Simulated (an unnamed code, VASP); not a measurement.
# P2W: VASP beside the unnamed code, part 2 of 2

One calculation is typed for both programs; each brings its own data sets and cutoff. How far apart do they land?

VASP 6.6.1 and the unnamed code.

So far: Starting point; the unnamed code: zone-centre phonons, LDA; VASP: zone-centre phonons, LDA.

### Step 3. VASP: zone-centre phonons, LDA (continued)

Level of this step: LDA; plane waves and PAW (W, P) (VASP).

Numbers of over 12 decimals in the logs are rounded to 6 here.

OUTCAR, selected parts (step 3):

```text
ion  position               nearest neighbor table
   1  0.093  0.907  0.500-   5 2.48   5 2.48   6 2.49   6 2.49   4 2.49   4 2.49   3 2.49   2 3.24
                             2 3.24
   2  0.907  0.093  1.000-   6 2.48   6 2.48   5 2.49   5 2.49   3 2.49   3 2.49   4 2.49   1 3.24
                             1 3.24
   3  0.298  0.702  0.300-   5 2.16   2 2.49   2 2.49   1 2.49
   4  0.702  0.298  0.800-   6 2.16   1 2.49   1 2.49   2 2.49
   5  0.431  0.569  0.618-   3 2.16   1 2.48   1 2.48   2 2.49   2 2.49   6 2.93   6 2.93
   6  0.569  0.431  0.118-   4 2.16   2 2.48   2 2.48   1 2.49   1 2.49   5 2.93   5 2.93

  LATTYP: Found a base centered orthorhombic cell.
 ALAT       =     3.1649000000
 B/A-ratio  =     3.5261461658
 C/A-ratio  =     1.5713608645

 Subroutine GETGRP returns: Found  4 space group operations
 (whereof  2 operations were pure point group operations)

The static configuration has the point symmetry C_1h.
 The point group associated with its full space group is C_2v.

 Found    215 irreducible k-points:

   k-points           NKPTS =    215   k-points in BZ     NKDIM =    215   number of bands    NBANDS=     22

   dimension x,y,z NGX =    40 NGY =   40 NGZ =   36
   dimension x,y,z NGXF=    80 NGYF=   80 NGZF=   72

   ENCUT  =  450.0 eV  33.07 Ry    5.75 a.u.  10.03 10.03  8.60*2*pi/ulx,y,z

   NELECT =      32.0000    total number of electrons

 k-points in reciprocal lattice and weights: Automatic mesh
   0.00000000  0.00000000  0.00000000       0.001
   0.08333333  0.00000000  0.00000000       0.003
   0.16666667 -0.00000000  0.00000000       0.003
   0.25000000  0.00000000  0.00000000       0.003
   0.33333333 -0.00000000  0.00000000       0.003
   0.41666667  0.00000000  0.00000000       0.003
   0.50000000  0.00000000  0.00000000       0.002
   0.08333333  0.08333333  0.00000000       0.002
   0.16666667  0.08333333  0.00000000       0.003
[...]
-----------------------------------------------------------------------------------
    total drift:                               -0.000000     -0.000000     -0.000697

 Eigenvectors and eigenvalues of the dynamical matrix
 ----------------------------------------------------

   1 f  =   15.789524 THz    99.208504 2PiTHz  526.681823 cm-1    65.300194 meV
             X         Y         Z           dx          dy          dz
      1.582450  4.539267  2.484277    -0.000000   -0.035150   -0.028261
      1.582450 -4.539267  4.970877    -0.000000   -0.035150    0.028261
      1.582450  2.252294  1.491311    -0.000000   -0.304852    0.321986
      1.582450 -2.252294  3.977911     0.000000   -0.304852   -0.321986
      1.582450  0.774574  3.071436     0.000000    0.390520   -0.385811
      1.582450 -0.774574  0.584836     0.000000    0.390520    0.385811

   2 f  =   14.918912 THz    93.738291 2PiTHz  497.641350 cm-1    61.699636 meV
             X         Y         Z           dx          dy          dz
      1.582450  4.539267  2.484277    -0.000000   -0.031389    0.019833
      1.582450 -4.539267  4.970877    -0.000000    0.031389    0.019833
      1.582450  2.252294  1.491311     0.000000   -0.281882    0.337985
      1.582450 -2.252294  3.977911    -0.000000    0.281882    0.337985
      1.582450  0.774574  3.071436     0.000000    0.394627   -0.386264
      1.582450 -0.774574  0.584836     0.000000   -0.394627   -0.386264

   3 f  =   13.181528 THz    82.821983 2PiTHz  439.688444 cm-1    54.514395 meV
             X         Y         Z           dx          dy          dz
      1.582450  4.539267  2.484277    -0.000000   -0.031464    0.017365
      1.582450 -4.539267  4.970877    -0.000000   -0.031464   -0.017365
      1.582450  2.252294  1.491311     0.000000    0.396729    0.329937
      1.582450 -2.252294  3.977911    -0.000000    0.396729   -0.329937
      1.582450  0.774574  3.071436     0.000000   -0.320104   -0.360541
      1.582450 -0.774574  0.584836    -0.000000   -0.320104    0.360541

   4 f  =   11.493877 THz    72.218162 2PiTHz  383.394482 cm-1    47.534836 meV
             X         Y         Z           dx          dy          dz
      1.582450  4.539267  2.484277     0.000000   -0.046360    0.106665
      1.582450 -4.539267  4.970877     0.000000    0.046360    0.106665
      1.582450  2.252294  1.491311    -0.000000   -0.550916   -0.398044
      1.582450 -2.252294  3.977911     0.000000    0.550916   -0.398044
      1.582450  0.774574  3.071436    -0.000000    0.073631    0.138216
      1.582450 -0.774574  0.584836     0.000000   -0.073631    0.138216

   5 f  =   10.558641 THz    66.341895 2PiTHz  352.198338 cm-1    43.667009 meV
             X         Y         Z           dx          dy          dz
      1.582450  4.539267  2.484277     0.000000    0.228261   -0.148329
      1.582450 -4.539267  4.970877    -0.000000    0.228261    0.148329
      1.582450  2.252294  1.491311     0.000000   -0.266819   -0.350700
      1.582450 -2.252294  3.977911    -0.000000   -0.266819    0.350700
      1.582450  0.774574  3.071436     0.000000   -0.289365   -0.384683
      1.582450 -0.774574  0.584836    -0.000000   -0.289365    0.384683

   6 f  =   10.422743 THz    65.488029 2PiTHz  347.665300 cm-1    43.104984 meV
             X         Y         Z           dx          dy          dz
      1.582450  4.539267  2.484277     0.000000   -0.102909   -0.140328
      1.582450 -4.539267  4.970877     0.000000    0.102909   -0.140328
      1.582450  2.252294  1.491311    -0.000000    0.179379   -0.041379
      1.582450 -2.252294  3.977911     0.000000   -0.179379   -0.041379
      1.582450  0.774574  3.071436    -0.000000    0.537550    0.383235
      1.582450 -0.774574  0.584836    -0.000000   -0.537550    0.383235

   7 f  =    9.519890 THz    59.815233 2PiTHz  317.549350 cm-1    39.371084 meV
             X         Y         Z           dx          dy          dz
      1.582450  4.539267  2.484277     0.304409   -0.000000   -0.000000
      1.582450 -4.539267  4.970877     0.304409   -0.000000    0.000000
      1.582450  2.252294  1.491311    -0.113729    0.000000   -0.000000
      1.582450 -2.252294  3.977911    -0.113729    0.000000    0.000000
      1.582450  0.774574  3.071436    -0.628013    0.000000   -0.000000
      1.582450 -0.774574  0.584836    -0.628013    0.000000    0.000000

   8 f  =    8.617494 THz    54.145310 2PiTHz  287.448650 cm-1    35.639074 meV
             X         Y         Z           dx          dy          dz
      1.582450  4.539267  2.484277     0.000000    0.266540    0.187348
      1.582450 -4.539267  4.970877     0.000000    0.266540   -0.187348
      1.582450  2.252294  1.491311    -0.000000   -0.339579    0.365302
      1.582450 -2.252294  3.977911     0.000000   -0.339579   -0.365302
      1.582450  0.774574  3.071436    -0.000000   -0.309881    0.221521
      1.582450 -0.774574  0.584836     0.000000   -0.309881   -0.221521

   9 f  =    8.470780 THz    53.223481 2PiTHz  282.554810 cm-1    35.032316 meV
             X         Y         Z           dx          dy          dz
      1.582450  4.539267  2.484277     0.000000   -0.108718    0.305452
      1.582450 -4.539267  4.970877    -0.000000    0.108718    0.305452
      1.582450  2.252294  1.491311     0.000000    0.290415   -0.395245
      1.582450 -2.252294  3.977911    -0.000000   -0.290415   -0.395245
      1.582450  0.774574  3.071436     0.000000    0.180382   -0.348972
      1.582450 -0.774574  0.584836    -0.000000   -0.180382   -0.348972

  10 f  =    8.446462 THz    53.070684 2PiTHz  281.743635 cm-1    34.931743 meV
             X         Y         Z           dx          dy          dz
      1.582450  4.539267  2.484277    -0.002963   -0.000000    0.000000
      1.582450 -4.539267  4.970877     0.002963   -0.000000    0.000000
      1.582450  2.252294  1.491311    -0.107865    0.000000   -0.000000
      1.582450 -2.252294  3.977911     0.107865    0.000000    0.000000
      1.582450  0.774574  3.071436    -0.698825    0.000000   -0.000000
      1.582450 -0.774574  0.584836     0.698825    0.000000    0.000000

  11 f  =    7.616010 THz    47.852803 2PiTHz  254.042752 cm-1    31.497273 meV
             X         Y         Z           dx          dy          dz
      1.582450  4.539267  2.484277    -0.182617   -0.000000   -0.000000
      1.582450 -4.539267  4.970877    -0.182617   -0.000000    0.000000
      1.582450  2.252294  1.491311     0.651178   -0.000000   -0.000000
      1.582450 -2.252294  3.977911     0.651178   -0.000000    0.000000
      1.582450  0.774574  3.071436    -0.206442   -0.000000   -0.000000
      1.582450 -0.774574  0.584836    -0.206442   -0.000000   -0.000000

  12 f  =    7.603605 THz    47.774857 2PiTHz  253.628950 cm-1    31.445968 meV
             X         Y         Z           dx          dy          dz
      1.582450  4.539267  2.484277     0.095984   -0.000000   -0.000000
      1.582450 -4.539267  4.970877    -0.095984    0.000000   -0.000000
      1.582450  2.252294  1.491311     0.692301   -0.000000    0.000000
      1.582450 -2.252294  3.977911    -0.692301   -0.000000   -0.000000
      1.582450  0.774574  3.071436    -0.107265   -0.000000    0.000000
      1.582450 -0.774574  0.584836     0.107265   -0.000000    0.000000

  13 f  =    5.140538 THz    32.298953 2PiTHz  171.469891 cm-1    21.259547 meV
             X         Y         Z           dx          dy          dz
      1.582450  4.539267  2.484277    -0.000000    0.688807    0.035384
      1.582450 -4.539267  4.970877     0.000000   -0.688807    0.035384
      1.582450  2.252294  1.491311     0.000000    0.022712   -0.079931
      1.582450 -2.252294  3.977911    -0.000000   -0.022712   -0.079931
      1.582450  0.774574  3.071436    -0.000000    0.131721   -0.006101
      1.582450 -0.774574  0.584836     0.000000   -0.131721   -0.006101
    [... 43 further lines ...]
      1.582450  0.774574  3.071436     0.250960    0.000000   -0.000000
      1.582450 -0.774574  0.584836     0.250960    0.000000   -0.000000

 ELASTIC MODULI CONTR FROM IONIC RELAXATION (kBar)
 Direction    XX          YY          ZZ          XY          YZ          ZX
 --------------------------------------------------------------------------------
 XX        -221.0297     33.5986   -146.2346     -0.0000     -0.0000     -0.0000
 YY          33.5986   -247.6015    -95.1570      0.0000      0.0000     -0.0000
 ZZ        -146.2346    -95.1570   -437.9055      0.0000     -0.0000      0.0000
 XY          -0.0000      0.0000      0.0000   -154.2071      0.0000      0.0000
 YZ          -0.0000      0.0000     -0.0000      0.0000   -273.4658     -0.0000
 ZX          -0.0000     -0.0000      0.0000     -0.0000     -0.0000   -221.2223
 --------------------------------------------------------------------------------
```

### Step 4. Comparison

Known differences besides the PAW data sets themselves: the two LDA forms differ slightly; the data sets hold 48 valence electrons in the unnamed code (default PAW (the set named soft_2) files) and 32 in VASP; the cutoff is 420 eV in the unnamed code and 450 eV in VASP; the unnamed code makes its cores anew for this functional, VASP keeps those of its LDA data sets. Total energies have different zeros and are not compared.

Compared:

```tsv
quantity	unnamed code	VASP	difference
mode 4 (cm⁻¹)	160.0	160.8	-0.54 %
mode 5 (cm⁻¹)	168.7	169.2	-0.28 %
mode 6 (cm⁻¹)	170.8	171.5	-0.38 %
mode 7 (cm⁻¹)	251.6	253.6	-0.79 %
mode 8 (cm⁻¹)	251.8	254.0	-0.90 %
mode 9 (cm⁻¹)	278.8	281.7	-1.06 %
mode 10 (cm⁻¹)	281.4	282.6	-0.41 %
mode 11 (cm⁻¹)	286.3	287.4	-0.41 %
mode 12 (cm⁻¹)	314.8	317.5	-0.85 %
mode 13 (cm⁻¹)	345.4	347.7	-0.65 %
mode 14 (cm⁻¹)	350.0	352.2	-0.62 %
mode 15 (cm⁻¹)	380.7	383.4	-0.71 %
mode 16 (cm⁻¹)	434.5	439.7	-1.18 %
mode 17 (cm⁻¹)	499.3	497.6	+0.33 %
mode 18 (cm⁻¹)	527.5	526.7	+0.15 %
```

### Step 5. The unnamed code: relaxation of cell and atoms, PBE

The relaxed volume is the usual yardstick between codes: its relative difference is about their pressure difference at one cell divided by the bulk modulus.

input.yaml reads:

```yaml
crystal:
  lattice:
    - [1.58245, -5.57995, 0.0]
    - [1.58245, 5.57995, 0.0]
    - [0.0, 0.0, 4.9732]
  atoms:
    - { symbol: W, position: [0.09314, 0.90686, 0.5] }
    - { symbol: W, position: [0.90686, 0.09314, 0.0] }
    - { symbol: P, position: [0.298, 0.702, 0.3003] }
    - { symbol: P, position: [0.702, 0.298, 0.8003] }
    - { symbol: P, position: [0.4299, 0.5701, 0.6167] }
    - { symbol: P, position: [0.5701, 0.4299, 0.1167] }
hamiltonian:
  xc: pbe
  pseudopotentials: { kind: paw }
kpoints:
  mp_grid: { grid: [12, 12, 8] }
scf:
  occupations: { method: methfessel_paxton, width: 0.15 }
relax:
  f_tol: 0.01
  max_steps: 60
  cell: { stress_tol: 0.05 }
output:
  forces: true
  stress: true
```

Launch:

```bash
dft run input.yaml --threads 4 --pin off --max-ram 9216MiB --backend cpu --events-out ev --progress --plain --runs-dir out
```

The log of the run:

```text
[...]
Crystal: 6 atoms, lattice volume = 87.827 Å³
Basis set: ecut = 420 eV, 1735 PW (Γ), exchange–correlation on 80×80×72 points (8 copies of the dense FFT grid, shifted against one another)
Bands: 30, of which v1, the nominal top of the filled ones, is band 24 counted from 1 (23 counted from 0)
Symmetry: 4 space group operations
[...]
k-points: 215 of 1152 (time reversal used)
[...]
- [1.593316, 5.606284, 3.524690613303548e-18]
    - [1.1077121778306552e-17, 0, 5.005566]
  atoms:
    - { symbol: W, position: [0.093259, 0.906741, 0.499835] }
    - { symbol: W, position: [0.906741, 0.093259, -0.000164724] }
    - { symbol: P, position: [0.298226, 0.701774, 0.299977] }
    - { symbol: P, position: [0.701774, 0.298226, 0.799977] }
    - { symbol: P, position: [0.430394, 0.569606, 0.617188] }
    - { symbol: P, position: [0.569606, 0.430394, 0.117188] }
[key lines of the parts left out:]
SCF converged after 5 iterations
Free energy (F): -23794.780163 eV
Fermi energy:    15.177843 eV
P = ⅓ Tr σ = 0.0054 GPa (0.054 kbar)
```

Wall time 71 s (4 threads of Arm Neoverse V1, shared host); peak memory 0.73 GiB; 4.7 min of CPU time.

### Step 6. VASP: relaxation of cell and atoms, PBE

The same cell, functional, mesh and smearing now go to VASP, with its own data sets and cutoff.

INCAR reads:

```
SYSTEM = P2W
PREC = Accurate
ENCUT = 450
EDIFF = 1E-07
NELM = 100
ISMEAR = 1
SIGMA = 0.15
LREAL = .FALSE.
ALGO = Normal
GGA = PE
NBANDS = 22
LORBIT = 11
LWAVE = .FALSE.
LCHARG = .FALSE.
KPAR = 4
IBRION = 2
NSW = 50
ISIF = 3
EDIFFG = -0.002
```

POSCAR reads:

```
P2W
1.0
    1.5824500000     -5.5799500000      0.0000000000
    1.5824500000      5.5799500000      0.0000000000
    0.0000000000      0.0000000000      4.9732000000
W P
2 4
Direct
    0.0931400000      0.9068600000      0.5000000000
    0.9068600000      0.0931400000      0.0000000000
    0.2980000000      0.7020000000      0.3003000000
    0.7020000000      0.2980000000      0.8003000000
    0.4299000000      0.5701000000      0.6167000000
    0.5701000000      0.4299000000      0.1167000000
```

KPOINTS reads:

```
Automatic mesh
0
Gamma
12 12 8
0 0 0
```

Potentials, in the order of the species: W and P (PBE family, release 64).

Launch:

```bash
mpirun -np 4 vasp_std
```

The log of the run:

```text
[banner, memory and clock lines left out]
running    4 mpi-ranks, on    1 nodes
[...]
LDA part: xc-table for (Slater+PW92), standard interpolation
 POSCAR, INCAR and KPOINTS ok, starting setup
[...]
entering main loop
       N       E                     dE             d eps       ncg     rms          rms(c)
DAV:   1     0.106309123126E+03    0.10631E+03   -0.12830E+04  9460   0.115E+03
DAV:   2    -0.420345569600E+02   -0.14834E+03   -0.13907E+03 12044   0.250E+02
DAV:   3    -0.516478424620E+02   -0.96133E+01   -0.92789E+01 13186   0.562E+01
DAV:   4    -0.518565053330E+02   -0.20866E+00   -0.20714E+00 12772   0.870E+00
[...]
DAV:  14    -0.499091242447E+02    0.64799E-06   -0.20710E-06 12988   0.850E-03    0.270E-03
DAV:  15    -0.499091241271E+02    0.11762E-06   -0.11703E-07  8078   0.261E-03    0.756E-04
DAV:  16    -0.499091240750E+02    0.52019E-07   -0.43463E-08  7802   0.121E-03
   1 F= -.49909124E+02 E0= -.49909069E+02  d E =-.499091E+02
[... from here on, the cycles between the ionic steps are left out ...]
   2 F= -.49882289E+02 E0= -.49882339E+02  d E =0.268354E-01
   3 F= -.49920321E+02 E0= -.49920304E+02  d E =-.111966E-01
   4 F= -.49920319E+02 E0= -.49920302E+02  d E =-.111951E-01
   5 F= -.49920635E+02 E0= -.49920639E+02  d E =-.316061E-03
   6 F= -.49920661E+02 E0= -.49920671E+02  d E =-.341494E-03
   7 F= -.49920718E+02 E0= -.49920725E+02  d E =-.568426E-04
   8 F= -.49920717E+02 E0= -.49920725E+02  d E =-.566976E-04
   9 F= -.49920733E+02 E0= -.49920736E+02  d E =-.153760E-04
  10 F= -.49920739E+02 E0= -.49920744E+02  d E =-.217794E-04
  11 F= -.49920739E+02 E0= -.49920744E+02  d E =-.216689E-04
  12 F= -.49920742E+02 E0= -.49920749E+02  d E =-.344868E-05
 trial-energy change:   -0.000003  1 .order   -0.000004   -0.000007   -0.000000
 step:   0.9183(harm=  0.9183)  dis= 0.00017  next Energy=   -49.920743 (dE=-0.370E-05)
 reached required accuracy - stopping structural energy minimisation
```

Parts of OUTCAR (step 6):

```text
  Total       -0.0030418      0.0049890      0.0025757      0.0000000      0.0000000      0.0000000
  in kB       -0.0546939      0.0897067      0.0463132      0.0000000      0.0000000      0.0000000
  external PRESSURE =       0.0271087 kB  Pullay stress =       0.0000000 kB

 POSITION                                       TOTAL-FORCE (eV/Angst)
 -----------------------------------------------------------------------------------
      1.59047      4.55763      2.49927         0.000000     -0.000776     -0.000216
      1.59047     -4.55763      4.99923         0.000000      0.000776     -0.000216
      1.59047      2.26118      1.50070         0.000000      0.000785      0.000089
      1.59047     -2.26118      4.00066         0.000000     -0.000785      0.000089
      1.59047      0.78136      3.08494         0.000000     -0.001155      0.000127
      1.59047     -0.78136      0.58497         0.000000      0.001155      0.000127
 -----------------------------------------------------------------------------------
    total drift:                               -0.000000      0.000000     -0.000111

  FREE ENERGIE OF THE ION-ELECTRON SYSTEM (eV)
  ---------------------------------------------------
  free  energy   TOTEN  =       -49.9207424735 eV

  energy  without entropy=      -49.9207609270  energy(sigma->0) =      -49.92074862

 reached required accuracy - stopping structural energy minimisation

[... 1 part as in an earlier step ...]

[... 2 further parts left out ...]
[key lines of the parts left out:]
E-fermi :   9.0663
```

The run keeps the 4 symmetry operations of its start, so it cannot find a distortion of lower symmetry.

### Step 7. Differences

What differs besides the data sets and the points named for the pairs above, as far as they apply: both relaxations stop at a tolerance, which leaves soft axes loose, and VASP keeps its plane-wave basis; VASP leaves aspherical gradient terms in its spheres out (LASPH is not set), the unnamed code keeps them; the unnamed code adds a Pulay correction to the stress that steers its cell, VASP none. Total energies have different zeros and are not compared.

Compared:

```tsv
quantity	unnamed code	VASP	difference
volume (Å³)	89.43	89.10	+0.36 %
edge a after relaxation, in the typed setting (Å)	5.828	5.824	+0.08 %
edge c after relaxation, in the typed setting (Å)	5.006	5.000	+0.11 %
```

The walks stopped with 0.01 GPa left in the unnamed code and 0.00 GPa in VASP; each walk ends within a tolerance, so the volume difference is uncertain by about these residues over the bulk modulus, most in soft cells.

### Step 8. Outcome

```
difference in mode 16 (zone-centre phonons, LDA)         : -1.2 %
difference in volume (relaxation of cell and atoms, PBE) : 0.36 %
```

In words: The difference in mode 16 is -1.2 % (zone-centre phonons, LDA), within the 3 % picked in this series as the mark of a large difference. Differences of this kind measure data sets and numerical settings, not the functional's error against experiment.

[Lines on the potential files, build, host, timing and source positions are cut from VASP's logs without a mark.]

[Logs are printed without paths, hosts, clocks, repeated set-up lines and the standing remarks that a program may print on its own settings, such as how far it seeks lower states.]

[Hosts, paths, dates, database ids (printed as entryN), source tags and the programs' standing remarks are cut or masked in the printed files.]
